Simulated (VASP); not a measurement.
**Driving VASP from ASE on InP**

Do ASE scripts that read InP from different structure formats give one answer, and do several routes find one equilibrium volume? All runs use LDA. Left out of this account: 1 further run (self-consistent run: a reference on another mesh). The start is a cell from a database of measured crystal structures.

Program: VASP 6.6.1. Level of theory: LDA; plane waves and PAW (In_d, P). Results are calculated unless marked as measured.

**1. Set-up**

Symmetry: F-43m, No. 216, cubic system. Conventional cell: a = 5.869 Å, b = 5.869 Å, c = 5.869 Å, α = 90.00°, β = 90.00°, γ = 90.00°. Nearest to In lie 4 P at 2.54 Å. Nearest to P lie 4 In at 2.54 Å. Farther neighbours are not listed.

Coordinates:

```xyz
2
Lattice="0.0000 2.9343 2.9343 2.9343 0.0000 2.9343 2.9343 2.9343 0.0000" Properties=species:S:1:pos:R:3 pbc="T T T"
In    0.0000    0.0000    0.0000
P     1.4672    1.4672    1.4672
```

**2. Total energy, forces and stress (LDA, through ASE)**

A single point through ASE, with the structure read from an extended xyz file.

Input file run.py:

```python
import numpy as np
from ase.calculators.vasp import Vasp
from ase.io import read
from ase.dft.bandgap import bandgap

atoms = read('InP.xyz')

calc = Vasp(
    xc='lda',
    pp='LDA',
    prec='Accurate',
    encut=400,
    ediff=1e-06,
    nelm=100,
    ismear=-1,
    sigma=0.05,
    lreal=False,
    algo='Normal',
    nbands=15,
    lorbit=11,
    lwave=False,
    lcharg=False,
    kpar=2,
    isif=2,
    pp_version='64',
    setups={'In': '_d', 'P': ''},
    kpts=(7, 7, 7),
    gamma=True,
    txt='vasp.out',
)
atoms.calc = calc

print("energy (eV):", round(atoms.get_potential_energy(), 6))
print("Fermi level (eV):", round(calc.get_fermi_level(), 4))
print("forces (eV/A):")
print(np.round(atoms.get_forces(), 4))
print("stress (GPa, Voigt, tension positive):", np.round(atoms.get_stress() * 160.21766, 3))
gap, p1, p2 = bandgap(calc, direct=False)
print("gap on the mesh (eV):", round(gap, 4))
```

Input file InP.xyz:

```xyz
2
Lattice="0.0000000000 2.9343500000 2.9343500000 2.9343500000 0.0000000000 2.9343500000 2.9343500000 2.9343500000 0.0000000000" Properties=species:S:1:pos:R:3 pbc="T T T"
In     0.0000000000      0.0000000000      0.0000000000
P      1.4671750000      1.4671750000      1.4671750000
```

PAW data sets: In_d and P (LDA family, release 64).

On the command line:

```bash
> export ASE_VASP_COMMAND="mpirun -np 2 vasp_std"
> python run.py
```

Output:

```text
energy (eV): -9.664069
Fermi level (eV): 5.2409
forces (eV/A):
[[-0. -0. -0.]
 [ 0.  0.  0.]]
stress (GPa, Voigt, tension positive): [ 1.459  1.459  1.459 -0.     0.    -0.   ]
gap on the mesh (eV): 0.488
```

The job ended after 15 s (2 MPI ranks of AMD EPYC 7R43, shared host; peak memory 0.2 GiB).

Lines that name or quote the potential files are left out of all logs, and their timing lines are given in words.

ASE turned this into the INCAR:

```
ENCUT = 400.000000
SIGMA = 0.050000
EDIFF = 1.00e-06
ALGO = Normal
PREC = Accurate
ISIF = 2
ISMEAR = -1
KPAR = 2
LORBIT = 11
NBANDS = 15
NELM = 100
LCHARG = .FALSE.
LWAVE = .FALSE.
LREAL = .FALSE.
```

The KPOINTS that ASE wrote:

```
KPOINTS created by Atomic Simulation Environment
0
Gamma
7 7 7
0 0 0
```

VASP's own log, vasp.out:

```text
[banner, memory and clock lines left out]
running    2 mpi-ranks, on    1 nodes
 distrk:  each k-point on    1 cores,    2 groups
 distr:  one band on    1 cores,    1 groups

 POSCAR found type information on POSCAR InP
 POSCAR found :  2 types and       2 ions
 LDA part: xc-table for (Slater(with rela. corr.)+CA(PZ))
 , standard interpolation
 POSCAR, INCAR and KPOINTS ok, starting setup
 FFT: planning ... GRIDC
 FFT: planning ... GRID_SOFT
 FFT: planning ... GRID
 WAVECAR not read
 entering main loop
       N       E                     dE             d eps       ncg     rms          rms(c)
DAV:   1     0.106075207251E+03    0.10608E+03   -0.73127E+03   600   0.112E+03
DAV:   2    -0.262543093111E+01   -0.10870E+03   -0.10435E+03   635   0.282E+02
DAV:   3    -0.990249371322E+01   -0.72771E+01   -0.72343E+01   817   0.773E+01
DAV:   4    -0.100906538392E+02   -0.18816E+00   -0.18812E+00   718   0.133E+01
DAV:   5    -0.100985811786E+02   -0.79273E-02   -0.79270E-02   919   0.229E+00    0.577E+00
DAV:   6    -0.971063659380E+01    0.38794E+00   -0.60706E-01   942   0.133E+01    0.345E+00
DAV:   7    -0.966952242840E+01    0.41114E-01   -0.14545E-01   830   0.315E+00    0.117E+00
DAV:   8    -0.966427705590E+01    0.52454E-02   -0.13002E-02   800   0.138E+00    0.363E-01
DAV:   9    -0.966405855461E+01    0.21850E-03   -0.10908E-03   818   0.388E-01    0.174E-01
DAV:  10    -0.966409034832E+01   -0.31794E-04   -0.15221E-04   919   0.145E-01    0.109E-01
DAV:  11    -0.966409427831E+01   -0.39300E-05   -0.25859E-05   921   0.794E-02    0.566E-02
DAV:  12    -0.966409215882E+01    0.21195E-05   -0.47808E-06   775   0.225E-02    0.111E-02
DAV:  13    -0.966409212988E+01    0.28939E-07   -0.33326E-07   398   0.339E-03
   1 F= -.96640921E+01 E0= -.96640687E+01  d E =-.468232E-04
```

OUTCAR, selected parts (step 2):

```text
ion  position               nearest neighbor table
   1  0.000  0.000  0.000-   2 2.54   2 2.54   2 2.54   2 2.54
   2  0.250  0.250  0.250-   1 2.54   1 2.54   1 2.54   1 2.54

  LATTYP: Found a face centered cubic cell.
 ALAT       =     5.8687000000

 Subroutine GETGRP returns: Found 24 space group operations
 (whereof 24 operations were pure point group operations)

The static configuration has the point symmetry T_d .

 Found     20 irreducible k-points:

   k-points           NKPTS =     20   k-points in BZ     NKDIM =     20   number of bands    NBANDS=     15

   dimension x,y,z NGX =    28 NGY =   28 NGZ =   28
   dimension x,y,z NGXF=    56 NGYF=   56 NGZF=   56

   ENCUT  =  400.0 eV  29.40 Ry    5.42 a.u.   6.77  6.77  6.77*2*pi/ulx,y,z

   NELECT =      18.0000    total number of electrons

 k-points in reciprocal lattice and weights: KPOINTS created by Atomic Simulation Env
   0.00000000  0.00000000  0.00000000       0.003
   0.14285714  0.00000000  0.00000000       0.023
   0.28571429  0.00000000  0.00000000       0.023
   0.42857143  0.00000000  0.00000000       0.023
   0.14285714  0.14285714  0.00000000       0.017
   0.28571429  0.14285714  0.00000000       0.070
   0.42857143  0.14285714  0.00000000       0.070
  -0.42857143  0.14285714  0.00000000       0.070
  -0.28571429  0.14285714  0.00000000       0.070
[...]
-0.42857143  0.42857143  0.14285714       0.070
  -0.28571429  0.42857143  0.14285714       0.070

 average (electrostatic) potential at core
       1 -95.2727       2 -84.0491

 E-fermi :   5.2409

 k-point     1 :       0.0000    0.0000    0.0000
  band No.  band energies     occupation
    ...
      5      -9.0602      2.00000
      6      -6.5507      2.00000
      7       4.9680      1.99151
      8       4.9680      1.99151
      9       4.9680      1.99151
     10       5.4560      0.02675
     11       8.9294      0.00000
     12       8.9294      0.00000
     13       8.9294      0.00000
     14      13.2307      0.00000
    ...

 k-point     2 :       0.1429    0.0000    0.0000
  band No.  band energies     occupation
    ...
      5      -9.0600      2.00000
      6      -6.3183      2.00000
      7       3.0870      2.00000
      8       4.7280      1.99993
      9       4.7280      1.99993
     10       6.5300      0.00000
     11       9.1575      0.00000
     12       9.2793      0.00000
     13       9.2793      0.00000
     14      13.6304      0.00000
    ...

 k-point     3 :       0.2857    0.0000    0.0000
  band No.  band energies     occupation
    ...
      5      -9.0560      2.00000
      6      -5.6850      2.00000
      7       0.9538      2.00000
      8       4.2989      2.00000
      9       4.2989      2.00000
     10       6.5228      0.00000
     11       9.6971      0.00000
     12       9.6971      0.00000
     13      10.5287      0.00000
     14      13.6427      0.00000
    ...

  Total       -0.4602434     -0.4602434     -0.4602434      0.0000000      0.0000000     -0.0000000
  in kB      -14.5925905    -14.5925905    -14.5925905      0.0000000      0.0000000     -0.0000000
  external PRESSURE =     -14.5925905 kB  Pullay stress =       0.0000000 kB

  energy-cutoff  :      400.00
  volume of cell :       50.53
      direct lattice vectors                 reciprocal lattice vectors
     0.000000000  2.934350000  2.934350000    -0.170395488  0.170395488  0.170395488
     2.934350000  0.000000000  2.934350000     0.170395488 -0.170395488  0.170395488
     2.934350000  2.934350000  0.000000000     0.170395488  0.170395488 -0.170395488

 POSITION                                       TOTAL-FORCE (eV/Angst)
 -----------------------------------------------------------------------------------
      0.00000      0.00000      0.00000        -0.000000     -0.000000     -0.000000
      1.46717      1.46717      1.46717         0.000000      0.000000      0.000000
 -----------------------------------------------------------------------------------
    total drift:                                0.000000      0.000000     -0.000000

  FREE ENERGIE OF THE ION-ELECTRON SYSTEM (eV)
  ---------------------------------------------------
  free  energy   TOTEN  =        -9.6640921299 eV

  energy  without entropy=       -9.6640453067  energy(sigma->0) =       -9.66406872

 total charge
# of ion       s       p       d       tot
------------------------------------------
    1        0.844   0.780   9.895  11.520
    2        1.035   1.481   0.000   2.516
--------------------------------------------------
tot          1.879   2.261   9.895  14.036

[... 3 further parts left out ...]
```

The gap is read on the k-mesh alone, so it is an upper bound where the band edges lie off the mesh.

This step gave:

```
SCF cycles                     : 13
electrons                      : 18
bands                          : 15
irreducible k-points           : 20
symmetry operations            : 24
free energy (TOTEN)            : -9.664 eV
Fermi energy                   : 5.241 eV
pressure                       : -1.459 GPa
metallic                       : no
valence top at k               : 0, 0, 0
conduction bottom at k         : 0, 0, 0
least direct gap at k          : 0, 0, 0
gap on the k-mesh              : 0.4880 eV
least direct gap on the k-mesh : 0.4880 eV
```

The pressure is -1.46 GPa and the largest force 0.000 eV/Å, so the cell is not at a minimum at these settings.

**3. A single point (LDA, through ASE)**

System of this step: InP. Symmetry: F-43m, No. 216, cubic system. The conventional cell has a = 5.869 Å, b = 5.869 Å, c = 5.869 Å, α = 90.00°, β = 90.00°, γ = 90.00°. Nearest to In lie 4 P at 2.54 Å. Nearest to P lie 4 In at 2.54 Å. Farther neighbours are not listed.

The single point through ASE, with the structure read from a CIF with its space group. The file expands to the conventional cell of 8 atoms, on a 4×4×4 mesh.

run.py, as its differences from that of step 2:

```diff
@@ -5,3 +5,3 @@
 
-atoms = read('InP.xyz')
+atoms = read('InP.cif')
 
@@ -18,3 +18,3 @@
     algo='Normal',
-    nbands=15,
+    nbands=44,
     lorbit=11,
@@ -26,3 +26,3 @@
     setups={'In': '_d', 'P': ''},
-    kpts=(7, 7, 7),
+    kpts=(4, 4, 4),
     gamma=True,
```

Input file InP.cif:

```cif
data_InP
_cell_length_a 5.86870000
_cell_length_b 5.86870000
_cell_length_c 5.86870000
_cell_angle_alpha 90.00000000
_cell_angle_beta 90.00000000
_cell_angle_gamma 90.00000000
_space_group_name_H-M_alt 'F-43m'
_space_group_name_Hall 'F -4 2 3'
_space_group_IT_number 216
loop_
_space_group_symop_operation_xyz
'x,y,z'
'y,-x,-z'
'-x,-y,z'
'-y,x,-z'
'x,-y,-z'
'y,x,z'
'-x,y,-z'
'-y,-x,z'
'z,x,y'
'-z,y,-x'
'z,-x,-y'
'-z,-y,x'
'-z,x,-y'
'z,y,x'
'-z,-x,y'
'z,-y,-x'
'y,z,x'
'-x,-z,y'
'-y,z,-x'
'x,-z,-y'
'-y,-z,x'
'x,z,y'
'y,-z,-x'
'-x,z,-y'
'x,y+1/2,z+1/2'
'y,-x+1/2,-z+1/2'
'-x,-y+1/2,z+1/2'
'-y,x+1/2,-z+1/2'
'x,-y+1/2,-z+1/2'
'y,x+1/2,z+1/2'
'-x,y+1/2,-z+1/2'
'-y,-x+1/2,z+1/2'
'z,x+1/2,y+1/2'
'-z,y+1/2,-x+1/2'
'z,-x+1/2,-y+1/2'
'-z,-y+1/2,x+1/2'
'-z,x+1/2,-y+1/2'
'z,y+1/2,x+1/2'
'-z,-x+1/2,y+1/2'
'z,-y+1/2,-x+1/2'
'y,z+1/2,x+1/2'
'-x,-z+1/2,y+1/2'
'-y,z+1/2,-x+1/2'
'x,-z+1/2,-y+1/2'
'-y,-z+1/2,x+1/2'
'x,z+1/2,y+1/2'
'y,-z+1/2,-x+1/2'
'-x,z+1/2,-y+1/2'
'x+1/2,y,z+1/2'
'y+1/2,-x,-z+1/2'
'-x+1/2,-y,z+1/2'
'-y+1/2,x,-z+1/2'
'x+1/2,-y,-z+1/2'
'y+1/2,x,z+1/2'
'-x+1/2,y,-z+1/2'
'-y+1/2,-x,z+1/2'
'z+1/2,x,y+1/2'
'-z+1/2,y,-x+1/2'
'z+1/2,-x,-y+1/2'
'-z+1/2,-y,x+1/2'
'-z+1/2,x,-y+1/2'
'z+1/2,y,x+1/2'
'-z+1/2,-x,y+1/2'
'z+1/2,-y,-x+1/2'
'y+1/2,z,x+1/2'
'-x+1/2,-z,y+1/2'
'-y+1/2,z,-x+1/2'
'x+1/2,-z,-y+1/2'
'-y+1/2,-z,x+1/2'
'x+1/2,z,y+1/2'
'y+1/2,-z,-x+1/2'
'-x+1/2,z,-y+1/2'
'x+1/2,y+1/2,z'
'y+1/2,-x+1/2,-z'
'-x+1/2,-y+1/2,z'
'-y+1/2,x+1/2,-z'
'x+1/2,-y+1/2,-z'
'y+1/2,x+1/2,z'
'-x+1/2,y+1/2,-z'
'-y+1/2,-x+1/2,z'
'z+1/2,x+1/2,y'
'-z+1/2,y+1/2,-x'
'z+1/2,-x+1/2,-y'
'-z+1/2,-y+1/2,x'
'-z+1/2,x+1/2,-y'
'z+1/2,y+1/2,x'
'-z+1/2,-x+1/2,y'
'z+1/2,-y+1/2,-x'
'y+1/2,z+1/2,x'
'-x+1/2,-z+1/2,y'
'-y+1/2,z+1/2,-x'
'x+1/2,-z+1/2,-y'
'-y+1/2,-z+1/2,x'
'x+1/2,z+1/2,y'
'y+1/2,-z+1/2,-x'
'-x+1/2,z+1/2,-y'
loop_
_atom_site_label
_atom_site_type_symbol
_atom_site_symmetry_multiplicity
_atom_site_Wyckoff_symbol
_atom_site_fract_x
_atom_site_fract_y
_atom_site_fract_z
_atom_site_occupancy
In1 In 4 a 0.0000000000 0.0000000000 0.0000000000 1
P1 P 4 d 0.2500000000 0.2500000000 0.7500000000 1
```

Output:

```text
energy (eV): -38.66654
Fermi level (eV): 5.2392
forces (eV/A):
[[-0.  0. -0.]
 [ 0. -0. -0.]
 [-0.  0.  0.]
 [-0. -0. -0.]
 [ 0. -0.  0.]
 [ 0.  0.  0.]
 [ 0. -0.  0.]
 [ 0. -0.  0.]]
stress (GPa, Voigt, tension positive): [1.455 1.455 1.455 0.    0.    0.   ]
gap on the mesh (eV): 0.4887
```

Run time: 68 s. Hardware: 2 MPI ranks; peak memory 0.36 GiB.

The INCAR that ASE wrote:

```
ENCUT = 400.000000
SIGMA = 0.050000
EDIFF = 1.00e-06
ALGO = Normal
PREC = Accurate
ISIF = 2
ISMEAR = -1
KPAR = 2
LORBIT = 11
NBANDS = 44
NELM = 100
LCHARG = .FALSE.
LWAVE = .FALSE.
LREAL = .FALSE.
```

The KPOINTS that ASE wrote:

```
KPOINTS created by Atomic Simulation Environment
0
Gamma
4 4 4
0 0 0
```

VASP's own log, vasp.out:

```text
[banner, memory and clock lines left out]
running    2 mpi-ranks, on    1 nodes
 distrk:  each k-point on    1 cores,    2 groups
 distr:  one band on    1 cores,    1 groups

 POSCAR found type information on POSCAR InP
 POSCAR found :  2 types and       8 ions
 LDA part: xc-table for (Slater(with rela. corr.)+CA(PZ))
 , standard interpolation
 POSCAR, INCAR and KPOINTS ok, starting setup
 FFT: planning ... GRIDC
 FFT: planning ... GRID_SOFT
 FFT: planning ... GRID
 WAVECAR not read
 entering main loop
       N       E                     dE             d eps       ncg     rms          rms(c)
DAV:   1     0.656975471877E+03    0.65698E+03   -0.27910E+04   880   0.157E+03
DAV:   2     0.501598907497E+02   -0.60682E+03   -0.59405E+03   896   0.433E+02
DAV:   3    -0.352485054546E+02   -0.85408E+02   -0.83394E+02  1032   0.187E+02
DAV:   4    -0.401697309234E+02   -0.49212E+01   -0.48988E+01  1104   0.448E+01
DAV:   5    -0.403948882502E+02   -0.22516E+00   -0.22508E+00  1328   0.858E+00    0.120E+01
DAV:   6    -0.388296489693E+02    0.15652E+01   -0.33831E+00  1172   0.183E+01    0.670E+00
DAV:   7    -0.386927872199E+02    0.13686E+00   -0.12569E+00  1332   0.491E+00    0.227E+00
DAV:   8    -0.386698694833E+02    0.22918E-01   -0.17596E-01  1260   0.361E+00    0.106E+00
DAV:   9    -0.386690464808E+02    0.82300E-03   -0.45659E-02  1152   0.241E+00    0.348E-01
DAV:  10    -0.386665513813E+02    0.24951E-02   -0.98490E-03  1172   0.113E+00    0.119E-01
DAV:  11    -0.386666626931E+02   -0.11131E-03   -0.10855E-03  1092   0.149E-01    0.112E-01
DAV:  12    -0.386667012309E+02   -0.38538E-04   -0.28255E-04  1208   0.114E-01    0.548E-02
DAV:  13    -0.386666630814E+02    0.38149E-04   -0.12178E-04  1192   0.994E-02    0.287E-02
DAV:  14    -0.386666630098E+02    0.71616E-07   -0.23780E-05  1064   0.174E-02    0.794E-03
DAV:  15    -0.386666630810E+02   -0.71253E-07   -0.75073E-07   516   0.596E-03
   1 F= -.38666663E+02 E0= -.38666540E+02  d E =-.245377E-03
```

From OUTCAR (step 3):

```text
  LATTYP: Found a simple cubic cell.
 ALAT       =     5.8687000000

The static configuration has the point symmetry T_d .

 Found     10 irreducible k-points:

   k-points           NKPTS =     10   k-points in BZ     NKDIM =     10   number of bands    NBANDS=     44

   dimension x,y,z NGX =    40 NGY =   40 NGZ =   40
   dimension x,y,z NGXF=    80 NGYF=   80 NGZF=   80

   ENCUT  =  400.0 eV  29.40 Ry    5.42 a.u.   9.57  9.57  9.57*2*pi/ulx,y,z

   NELECT =      72.0000    total number of electrons

 E-fermi :   5.2392

 k-point     1 :       0.0000    0.0000    0.0000
  band No.  band energies     occupation
    ...
     32       2.6206      2.00000
     33       2.6206      2.00000
     34       4.9663      1.99151
     35       4.9663      1.99151
     36       4.9663      1.99151
     37       5.4550      0.02631
     38       6.5686      0.00000
     39       6.5686      0.00000
     40       6.5686      0.00000
     41       7.0917      0.00000
    ...

 k-point     2 :       0.2500    0.0000    0.0000
  band No.  band energies     occupation
    ...
     32       2.8624      2.00000
     33       2.8624      2.00000
     34       3.3475      2.00000
     35       4.4398      2.00000
     36       4.4398      2.00000
     37       6.7175      0.00000
     38       7.0043      0.00000
     39       7.4581      0.00000
     40       7.5080      0.00000
     41       7.5080      0.00000
    ...

  Total       -1.8352657     -1.8352657     -1.8352657      0.0000000      0.0000000     -0.0000000
  in kB      -14.5473469    -14.5473469    -14.5473469      0.0000000      0.0000000     -0.0000000
  external PRESSURE =     -14.5473469 kB  Pullay stress =       0.0000000 kB

  energy-cutoff  :      400.00
  volume of cell :      202.13
      direct lattice vectors                 reciprocal lattice vectors
     5.868700000  0.000000000  0.000000000     0.170395488  0.000000000  0.000000000
     0.000000000  5.868700000  0.000000000     0.000000000  0.170395488  0.000000000
     0.000000000  0.000000000  5.868700000     0.000000000  0.000000000  0.170395488

 POSITION                                       TOTAL-FORCE (eV/Angst)
 -----------------------------------------------------------------------------------
      0.00000      0.00000      0.00000        -0.000000      0.000000     -0.000000
      0.00000      2.93435      2.93435         0.000000     -0.000000     -0.000000
      2.93435      0.00000      2.93435        -0.000000      0.000000      0.000000
      2.93435      2.93435      0.00000        -0.000000     -0.000000     -0.000000
      1.46717      1.46717      4.40152         0.000000     -0.000000      0.000000
      1.46717      4.40152      1.46717         0.000000      0.000000      0.000000
      4.40152      4.40152      4.40152         0.000000     -0.000000      0.000000
      4.40152      1.46717      1.46717         0.000000     -0.000000      0.000000
 -----------------------------------------------------------------------------------
    total drift:                               -0.000000      0.000000     -0.000000

  FREE ENERGIE OF THE ION-ELECTRON SYSTEM (eV)
  ---------------------------------------------------
  free  energy   TOTEN  =       -38.6666630810 eV

  energy  without entropy=      -38.6664177037  energy(sigma->0) =      -38.66654039

 total charge
# of ion       s       p       d       tot
------------------------------------------
    1        0.845   0.780   9.895  11.520
    2        0.845   0.780   9.895  11.520
    3        0.845   0.780   9.895  11.520
    4        0.845   0.780   9.895  11.520
    5        1.035   1.481   0.000   2.516
    6        1.035   1.481   0.000   2.516
    7        1.035   1.481   0.000   2.516
    8        1.035   1.481   0.000   2.516
--------------------------------------------------
tot          7.520   9.042  39.581  56.143

[... 1 part as in an earlier step ...]

[... 7 further parts left out ...]
```

Numbers from this step:

* SCF cycles: 15
* electrons: 72
* bands: 44
* irreducible k-points: 10
* free energy (TOTEN): -38.67 eV
* energy at zero smearing: -38.67 eV
* Fermi energy: 5.239 eV
* pressure: -1.455 GPa
* gap on the k-mesh: 0.4887 eV
* least direct gap on the k-mesh: 0.4887 eV

The energy lies -1.28 meV an atom from the first script, since this cell and mesh sample the zone at other points.

(Continued in part 2 of 3.)

[Lines on the potential files, build, host, timing and source positions are cut from VASP's logs without a mark.]

[Logs are printed without paths, hosts, clocks, repeated set-up lines and the standing remarks that a program may print on its own settings, such as how far it seeks lower states.]

[Hosts, paths, dates, database ids (printed as entryN), source tags and the programs' standing remarks are cut or masked in the printed files.]

[A measured line is paired with the nearest computed mode of its activity, which favours agreement.]

[In band tables of VASP the shares of atoms and orbitals are scaled to a sum of 1 inside the atoms' spheres.]
